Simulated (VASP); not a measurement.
# Ag3Pd13 (P1) in VASP: relaxation of cell and atoms with PBEsol

Aim: the relaxation of cell and atoms of Ag3Pd13 with PBEsol.

Everything below comes from runs of VASP 6.6.1. Logs are shortened: lines on timing, memory, paths and dates and some standing lists are left out, and cuts for length are marked.

**1. The cell of the first run**

The typed cell holds 32 atoms: a = 7.863 Å, b = 7.863 Å, c = 7.863 Å, α = 90.00°, β = 90.00°, γ = 90.00°.

**2. Relaxation of cell and atoms, PBEsol**

Input file INCAR:

```
SYSTEM = Ag3Pd13
PREC     = Accurate       ! precision mode
ENCUT    = 600            ! plane-wave cutoff, eV
EDIFF    = 1E-6           ! SCF threshold, eV
ISMEAR   = 1              ! smearing method
SIGMA    = 0.15           ! smearing width, eV
LREAL    = Auto         
LASPH    = .TRUE.         ! aspherical terms in the spheres
NELM     = 100            ! most SCF steps
ALGO     = Normal         ! electronic algorithm
ISIF     = 3              ! what is computed and relaxed
LWAVE    = .FALSE.        ! write WAVECAR
LCHARG   = .FALSE.        ! write CHGCAR
GGA      = PS             ! functional
IBRION   = 2              ! ionic algorithm
NSW      = 65             ! ionic steps
EDIFFG   = -0.02          ! ionic threshold
KPAR     = 4
```

Input file KPOINTS:

```
Automatic mesh
0
G
  3 3 3
  0 0 0
```

Input file POSCAR:

```
Ag3Pd13
1.0
    7.8630000000      0.0000000000      0.0000000000
    0.0000000000      7.8630000000      0.0000000000
    0.0000000000      0.0000000000      7.8630000000
Pd Ag
26 6
Direct
    0.0028600000      0.9999600000      0.9968500000
    0.2503900000      0.9981800000      0.2508100000
    0.0002500000      0.9968000000      0.5019600000
    0.0015800000      0.2524000000      0.7502600000
    0.2488100000      0.0029400000      0.7501500000
    0.0019900000      0.4998600000      0.9972900000
    0.9989700000      0.7466900000      0.2476700000
    0.2489100000      0.7484300000      0.0057400000
    0.9976500000      0.4989800000      0.5010300000
    0.0052000000      0.7501700000      0.7514700000
    0.2494200000      0.4976800000      0.7483900000
    0.5023000000      0.2497300000      0.2500700000
    0.7499300000      0.0031900000      0.2540300000
    0.7501200000      0.2487400000      0.9990200000
    0.4962900000      0.9992700000      0.5015000000
    0.5014200000      0.2485400000      0.7499600000
    0.7489800000      0.0001000000      0.7525400000
    0.7506700000      0.2481400000      0.4989900000
    0.4982600000      0.5003000000      0.9991600000
    0.4966300000      0.7484900000      0.2517600000
    0.7471500000      0.4974200000      0.2507100000
    0.7551400000      0.7507800000      0.9978700000
    0.4991800000      0.5012100000      0.5037600000
    0.5038200000      0.7474100000      0.7487400000
    0.7494000000      0.5000100000      0.7515700000
    0.7508600000      0.7497200000      0.5037900000
    0.0002100000      0.2463300000      0.2500300000
    0.2488200000      0.2495300000      0.0046800000
    0.2512700000      0.2467200000      0.5003700000
    0.2511800000      0.4989100000      0.2521900000
    0.2487900000      0.7517400000      0.4985500000
    0.4979700000      0.0021600000      0.9962500000
```

Potentials or basis: VASP PAW PBE potentials, release 64 (Pd, Ag).

Run with:

```
$ cat potpaw_PBE.64/Pd/POTCAR potpaw_PBE.64/Ag/POTCAR > POTCAR
$ mpirun -np 4 vasp_std > vasp.out
```

OUTCAR:

```text
SYSTEM = Ag3Pd13
   PREC = Accurate
   ENCUT = 600
   EDIFF = 1E-6
   ISMEAR = 1
   LREAL = Auto
   LASPH = .TRUE.
   NELM = 100
   ISIF = 3
   GGA = PS
   IBRION = 2
   NSW = 65
   EDIFFG = -0.02

 ion  position               nearest neighbor table
   1  0.003  1.000  0.997-   5 2.74  10 2.75  28 2.76  22 2.76   8 2.77  17 2.77   4 2.77  27 2.78
                             2 2.79  14 2.79   7 2.80  13 2.84
   2  0.250  0.998  0.251-  31 2.75   8 2.75  20 2.76  15 2.76  28 2.77  29 2.77  27 2.77   3 2.79
                             1 2.79  32 2.79   7 2.80  12 2.80
   3  0.000  0.997  0.502-  31 2.74  10 2.76  26 2.76   5 2.76  13 2.77  18 2.79  29 2.79   2 2.79
                            27 2.79  17 2.79   4 2.80   7 2.80
   4  0.002  0.252  0.750-  11 2.74   6 2.75   9 2.76   5 2.76   1 2.77  29 2.78  25 2.78  14 2.78
                            28 2.79  18 2.79   3 2.80  17 2.81
   5  0.249  0.003  0.750-   1 2.74  29 2.74  32 2.75  15 2.76  10 2.76   4 2.76   3 2.76  16 2.77
                            28 2.79  31 2.80   8 2.84  24 2.84
   6  0.002  0.500  0.997-   4 2.75   8 2.76  10 2.76  11 2.76   7 2.76  28 2.76  22 2.77  25 2.77
                            14 2.80  30 2.80  27 2.81  21 2.83
   7  0.999  0.747  0.248-   8 2.74  22 2.74   6 2.76  30 2.78  31 2.78   9 2.79  21 2.79   2 2.80
                             1 2.80  26 2.80   3 2.80  13 2.81
   8  0.249  0.748  0.006-   7 2.74  20 2.75   2 2.75   6 2.76  30 2.76  19 2.77   1 2.77  10 2.77
                            32 2.80  11 2.83   5 2.84  24 2.85
   9  0.998  0.499  0.501-   4 2.76  26 2.77  18 2.77  25 2.77  11 2.78  21 2.78   7 2.79  10 2.79
[... 33 lines left out ...]
  26  0.751  0.750  0.504-  24 2.74   3 2.76  25 2.77   9 2.77  17 2.78  23 2.78  10 2.79  13 2.80
                            15 2.80   7 2.80  21 2.81  20 2.81
  27  0.000  0.246  0.250-  13 2.74  28 2.75   2 2.77  18 2.77   1 2.78  14 2.79  29 2.79   3 2.79
                            30 2.80   9 2.80  21 2.80   6 2.81
  28  0.249  0.250  0.005-  27 2.75   1 2.76  32 2.76  30 2.76   6 2.76   2 2.77  12 2.77  19 2.78
                             5 2.79   4 2.79  11 2.81  16 2.82
  29  0.251  0.247  0.500-  15 2.74   5 2.74   2 2.77  11 2.77   4 2.78  16 2.78  30 2.78   3 2.79
                            12 2.79  27 2.79  23 2.79   9 2.81
  30  0.251  0.499  0.252-  20 2.75   8 2.76  28 2.76  31 2.78  23 2.78   7 2.78  19 2.78  12 2.78
                            29 2.78   9 2.79  27 2.80   6 2.80
  31  0.249  0.752  0.499-   3 2.74   2 2.75  20 2.75  15 2.75  10 2.76  30 2.78   7 2.78  23 2.79
                             5 2.80   9 2.80  11 2.80  24 2.81
  32  0.498  0.002  0.996-  16 2.74  17 2.75   5 2.75  28 2.76  14 2.77  12 2.79   2 2.79  24 2.79
                             8 2.80  22 2.83  20 2.83  13 2.83

  LATTYP: Found a simple cubic cell.
 ALAT       =     7.8630000000

  Lattice vectors:

 A1 = (   7.8630000000,   0.0000000000,   0.0000000000)
 A2 = (   0.0000000000,   7.8630000000,   0.0000000000)
 A3 = (   0.0000000000,   0.0000000000,   7.8630000000)

Analysis of symmetry for initial positions (statically):
[... 206 lines left out ...]
 non-spin polarized calculation
 Methfessel and Paxton  Order N= 1 SIGMA  =   0.15
  energy-cutoff  :      600.00
  volume of cell :      486.14
 maximum number of plane-waves:     16279
   NGX = 31   NGY = 31   NGZ = 31

--------------------------------------- Ionic step        1  -------------------------------------------

 number of electron     326.0000051 magnetization

 Free energy of the ion-electron system (eV)
  ---------------------------------------------------
  ext. energy  EPLUGINS =         0.00000000
  ---------------------------------------------------
  free energy    TOTEN  =      -174.97697280 eV

  energy without entropy =     -174.91771100  energy(sigma->0) =     -174.95721886

------------------------ aborting loop because EDIFF is reached ----------------------------------------

  FORCE on cell =-STRESS in cart. coord.  units (eV):
  Direction    XX          YY          ZZ          XY          YZ          ZX
  --------------------------------------------------------------------------------------
  -------------------------------------------------------------------------------------
  Total      -10.4875421    -11.7887044    -11.6418729     -0.1305830     -0.1634413     -0.0801755
  in kB      -34.5636399    -38.8518615    -38.3679512     -0.4303604     -0.5386510     -0.2642334
  external PRESSURE =     -37.2611508 kB  Pullay stress =       0.0000000 kB
[... 179 lines left out ...]
  FREE ENERGIE OF THE ION-ELECTRON SYSTEM (eV)
  ---------------------------------------------------
  free  energy   TOTEN  =      -175.1755783035 eV

  energy  without entropy=     -175.1182940890  energy(sigma->0) =     -175.15648357

[... ionic steps 4 to 10 ...]

--------------------------------------- Ionic step       11  -------------------------------------------

 number of electron     326.0000059 magnetization

------------------------ aborting loop because EDIFF is reached ----------------------------------------
[... 127 lines left out ...]
--------------------------------------- Ionic step       13  -------------------------------------------

 number of electron     326.0000060 magnetization

 Free energy of the ion-electron system (eV)
  ---------------------------------------------------
  ext. energy  EPLUGINS =         0.00000000
  ---------------------------------------------------
  free energy    TOTEN  =      -175.29225990 eV

  energy without entropy =     -175.23086092  energy(sigma->0) =     -175.27179357

 E-fermi :   9.4228     XC(G=0): -13.3044

 val. band max:        9.4192841663   @ k =  -0.3333   0.3333   0.3333
 cond. band min:       9.4250847604   @ k =   0.3333   0.3333   0.3333
 fundamental gap:      0.0058005941
 Fermi energy:         9.4227707601

 k-point     1 :       0.0000    0.0000    0.0000
  band No.  band energies     occupation
      1       2.1190      2.00000
      2       3.6683      2.00000
      3       3.7099      2.00000
      4       3.7298      2.00000
      5       3.8114      2.00000
      6       3.8383      2.00000
[... 2481 lines left out ...]
    174      11.8247     -0.00000
    175      11.8715     -0.00000
 [bands above 175 left out]

------------------------ aborting loop because EDIFF is reached ----------------------------------------

  FORCE on cell =-STRESS in cart. coord.  units (eV):
  Direction    XX          YY          ZZ          XY          YZ          ZX
  --------------------------------------------------------------------------------------
  -------------------------------------------------------------------------------------
  Total       -0.1408411     -0.1277153     -0.1394752     -0.0036942      0.0055318      0.0014878
  in kB       -0.4741338     -0.4299467     -0.4695355     -0.0124362      0.0186224      0.0050085
  external PRESSURE =      -0.4578720 kB  Pullay stress =       0.0000000 kB
[... 47 lines left out ...]
  FREE ENERGIE OF THE ION-ELECTRON SYSTEM (eV)
  ---------------------------------------------------
  free  energy   TOTEN  =      -175.2922598994 eV

  energy  without entropy=     -175.2308609187  energy(sigma->0) =     -175.27179357

 reached required accuracy - stopping structural energy minimisation
```

CONTCAR:

```text
Ag3Pd13
   1.00000000000000
     7.8381152926573954   -0.0016979036779550    0.0017119894132233
    -0.0017079097813217    7.7860166909665720   -0.0038204893056586
     0.0017052108761882   -0.0038163252521873    7.7985189344306489
  Pd              Ag
    26     6
Direct
     0.9991697105618472    0.9967221284348557    0.9991341238486512
     0.2495979995401996    0.9954478447290704    0.2511859493205754
     0.9976010945732640    0.9976193995622226    0.5020363696834647
     0.9982570909334022    0.2495835591419935    0.7504295433033896
     0.2490142630374328    0.9984265222439440    0.7494839552201452
     0.9972780092667958    0.5019358785850255    0.9978570803912422
[... 24 lines left out ...]
     0.2501601899068717    0.7488150909032334    0.5011300741822707
     0.5004542539288406    0.9991191984819613    0.0003344722054388

  0.00000000E+00  0.00000000E+00  0.00000000E+00
  0.00000000E+00  0.00000000E+00  0.00000000E+00
  0.00000000E+00  0.00000000E+00  0.00000000E+00
  0.00000000E+00  0.00000000E+00  0.00000000E+00
  0.00000000E+00  0.00000000E+00  0.00000000E+00
  0.00000000E+00  0.00000000E+00  0.00000000E+00
[... 24 lines left out ...]
  0.00000000E+00  0.00000000E+00  0.00000000E+00
  0.00000000E+00  0.00000000E+00  0.00000000E+00
```

Wall time 2.1 h (4 MPI ranks of AMD EPYC 7R13 (Zen 3), shared host); peak memory 1.3 GiB.

Results:

| Item | Value |
| --- | --- |
| Free energy | -175.2923 eV |
| Relaxed volume | 14.87 Å³/atom |
| Relaxed cell | a = 7.838 Å, b = 7.786 Å, c = 7.799 Å, α = 90.06°, β = 89.97°, γ = 90.02° |
| Space group after relaxing (to 0.1 Å) | P1 (No. 1) |
| Energy gained by relaxing | 9.9 meV/atom |
| Ionic steps | 13 |
| Pressure after relaxing | 0.0 GPa |
| Largest force after relaxing | 0.017 eV/Å |
| Band gap on the k mesh | zero (bands 163 and 164 overlap by 0.26 eV) |

Forces in eV/Å, atoms in the order of the input:
```
Pd   0.001 -0.004  0.001
Pd   0.000  0.001  0.009
Pd   0.006  0.006  0.002
Pd   0.003 -0.002  0.000
Pd   0.002  0.013 -0.009
Pd   0.001  0.010 -0.014
Pd   0.004  0.000 -0.003
Pd  -0.001  0.000 -0.002
Pd   0.005 -0.001  0.009
Pd  -0.003  0.001  0.003
Pd   0.000 -0.010  0.011
Pd   0.010  0.006 -0.001
Pd   0.000  0.012  0.002
Pd   0.001 -0.004  0.015
Pd  -0.006  0.007 -0.007
Pd  -0.012 -0.006 -0.002
Pd  -0.010  0.006 -0.004
Pd   0.014 -0.001 -0.005
Pd  -0.007 -0.007 -0.002
Pd   0.000 -0.001 -0.002
Pd  -0.002 -0.002  0.004
Pd   0.000  0.002  0.008
Pd   0.001 -0.001 -0.003
Pd   0.001 -0.008  0.000
Pd  -0.002 -0.006 -0.004
Pd  -0.002  0.003 -0.002
Ag   0.006 -0.006  0.003
Ag   0.000 -0.013 -0.005
Ag  -0.006  0.001  0.011
Ag   0.001  0.006 -0.002
Ag   0.000 -0.003 -0.009
Ag  -0.006  0.002 -0.001
```

The path:
| step | energy change (eV) | largest force (eV/Å) | pressure (GPa) | volume (Å³) |
| --- | --- | --- | --- | --- |
| 1 | 0.0000 | 0.6436 | -3.73 | 486.14 |
| 2 | -0.0039 | 0.2896 | 6.07 | 461.71 |
| 3 | -0.1986 | 0.4890 | 0.89 | 473.56 |
| 4 | -0.2878 | 0.2095 | 0.37 | 474.75 |
| 5 | -0.3012 | 0.1898 | 0.14 | 475.42 |
| 6 | -0.3104 | 0.0847 | -0.25 | 476.43 |
| 7 | -0.3110 | 0.0605 | -0.37 | 476.75 |
| 8 | -0.3119 | 0.0659 | 0.41 | 474.76 |
| 9 | -0.3131 | 0.0569 | 0.08 | 475.61 |
| 10 | -0.3144 | 0.0278 | 0.04 | 475.69 |
| 11 | -0.3147 | 0.0374 | 0.00 | 475.82 |
| 12 | -0.3148 | 0.0304 | 0.02 | 475.78 |
| 13 | -0.3153 | 0.0167 | -0.05 | 475.93 |

Final structure:
```xyz
32
Lattice="7.8381 -0.0017 0.0017 -0.0017 7.7860 -0.0038 0.0017 -0.0038 7.7985" Properties=species:S:1:pos:R:3 pbc="T T T"
Pd    7.8316    7.7550    7.7897
Pd    1.9551    7.7492    1.9555
Pd    7.8185    7.7639    3.9130
Pd    7.8253    1.9387    5.8530
Pd    1.9514    7.7705    5.8415
Pd    7.8176    3.9026    7.7816
Pd    7.8119    5.8386    1.9422
Pd    1.9552    5.8262    7.7928
Pd    7.7957    3.9029    3.9288
Pd    7.8307    5.8309    5.8612
Pd    1.9613    3.8928    5.8596
Pd    3.9599    1.9430    1.9690
Pd    5.8820    7.7688    1.9593
Pd    5.8845    1.9423    7.7930
Pd    3.9385    7.7771    3.9014
Pd    3.9331    1.9503    5.8377
Pd    5.8889    7.7815    5.8428
Pd    5.8817    1.9358    3.9106
Pd    3.9438    3.8915    7.7938
Pd    3.9451    5.8279    1.9537
Pd    5.8738    3.8985    1.9490
Pd    5.8807    5.8311    7.7947
Pd    3.9545    3.8853    3.9104
Pd    3.9310    5.8205    5.8504
Pd    5.8777    3.8817    5.8592
Pd    5.8773    5.8349    3.9065
Ag    7.8214    1.9375    1.9533
Ag    1.9612    1.9425    0.0013
Ag    1.9607    1.9387    3.9048
Ag    1.9621    3.8998    1.9498
Ag    1.9604    5.8279    3.9056
Ag    3.9209    7.7783   -0.0004
```

Levels at points of the mesh, in eV from the Fermi level:
```tsv
k point	band 160	band 161	band 162	band 163	band 164	band 165	band 166	band 167
(0.00, 0.00, 0.00)	0.14	0.20	0.21	0.24	0.26	0.27	0.35	0.35
```

Caveat: the PAW data sets were made with another functional, which shifts forces and pressure a little.
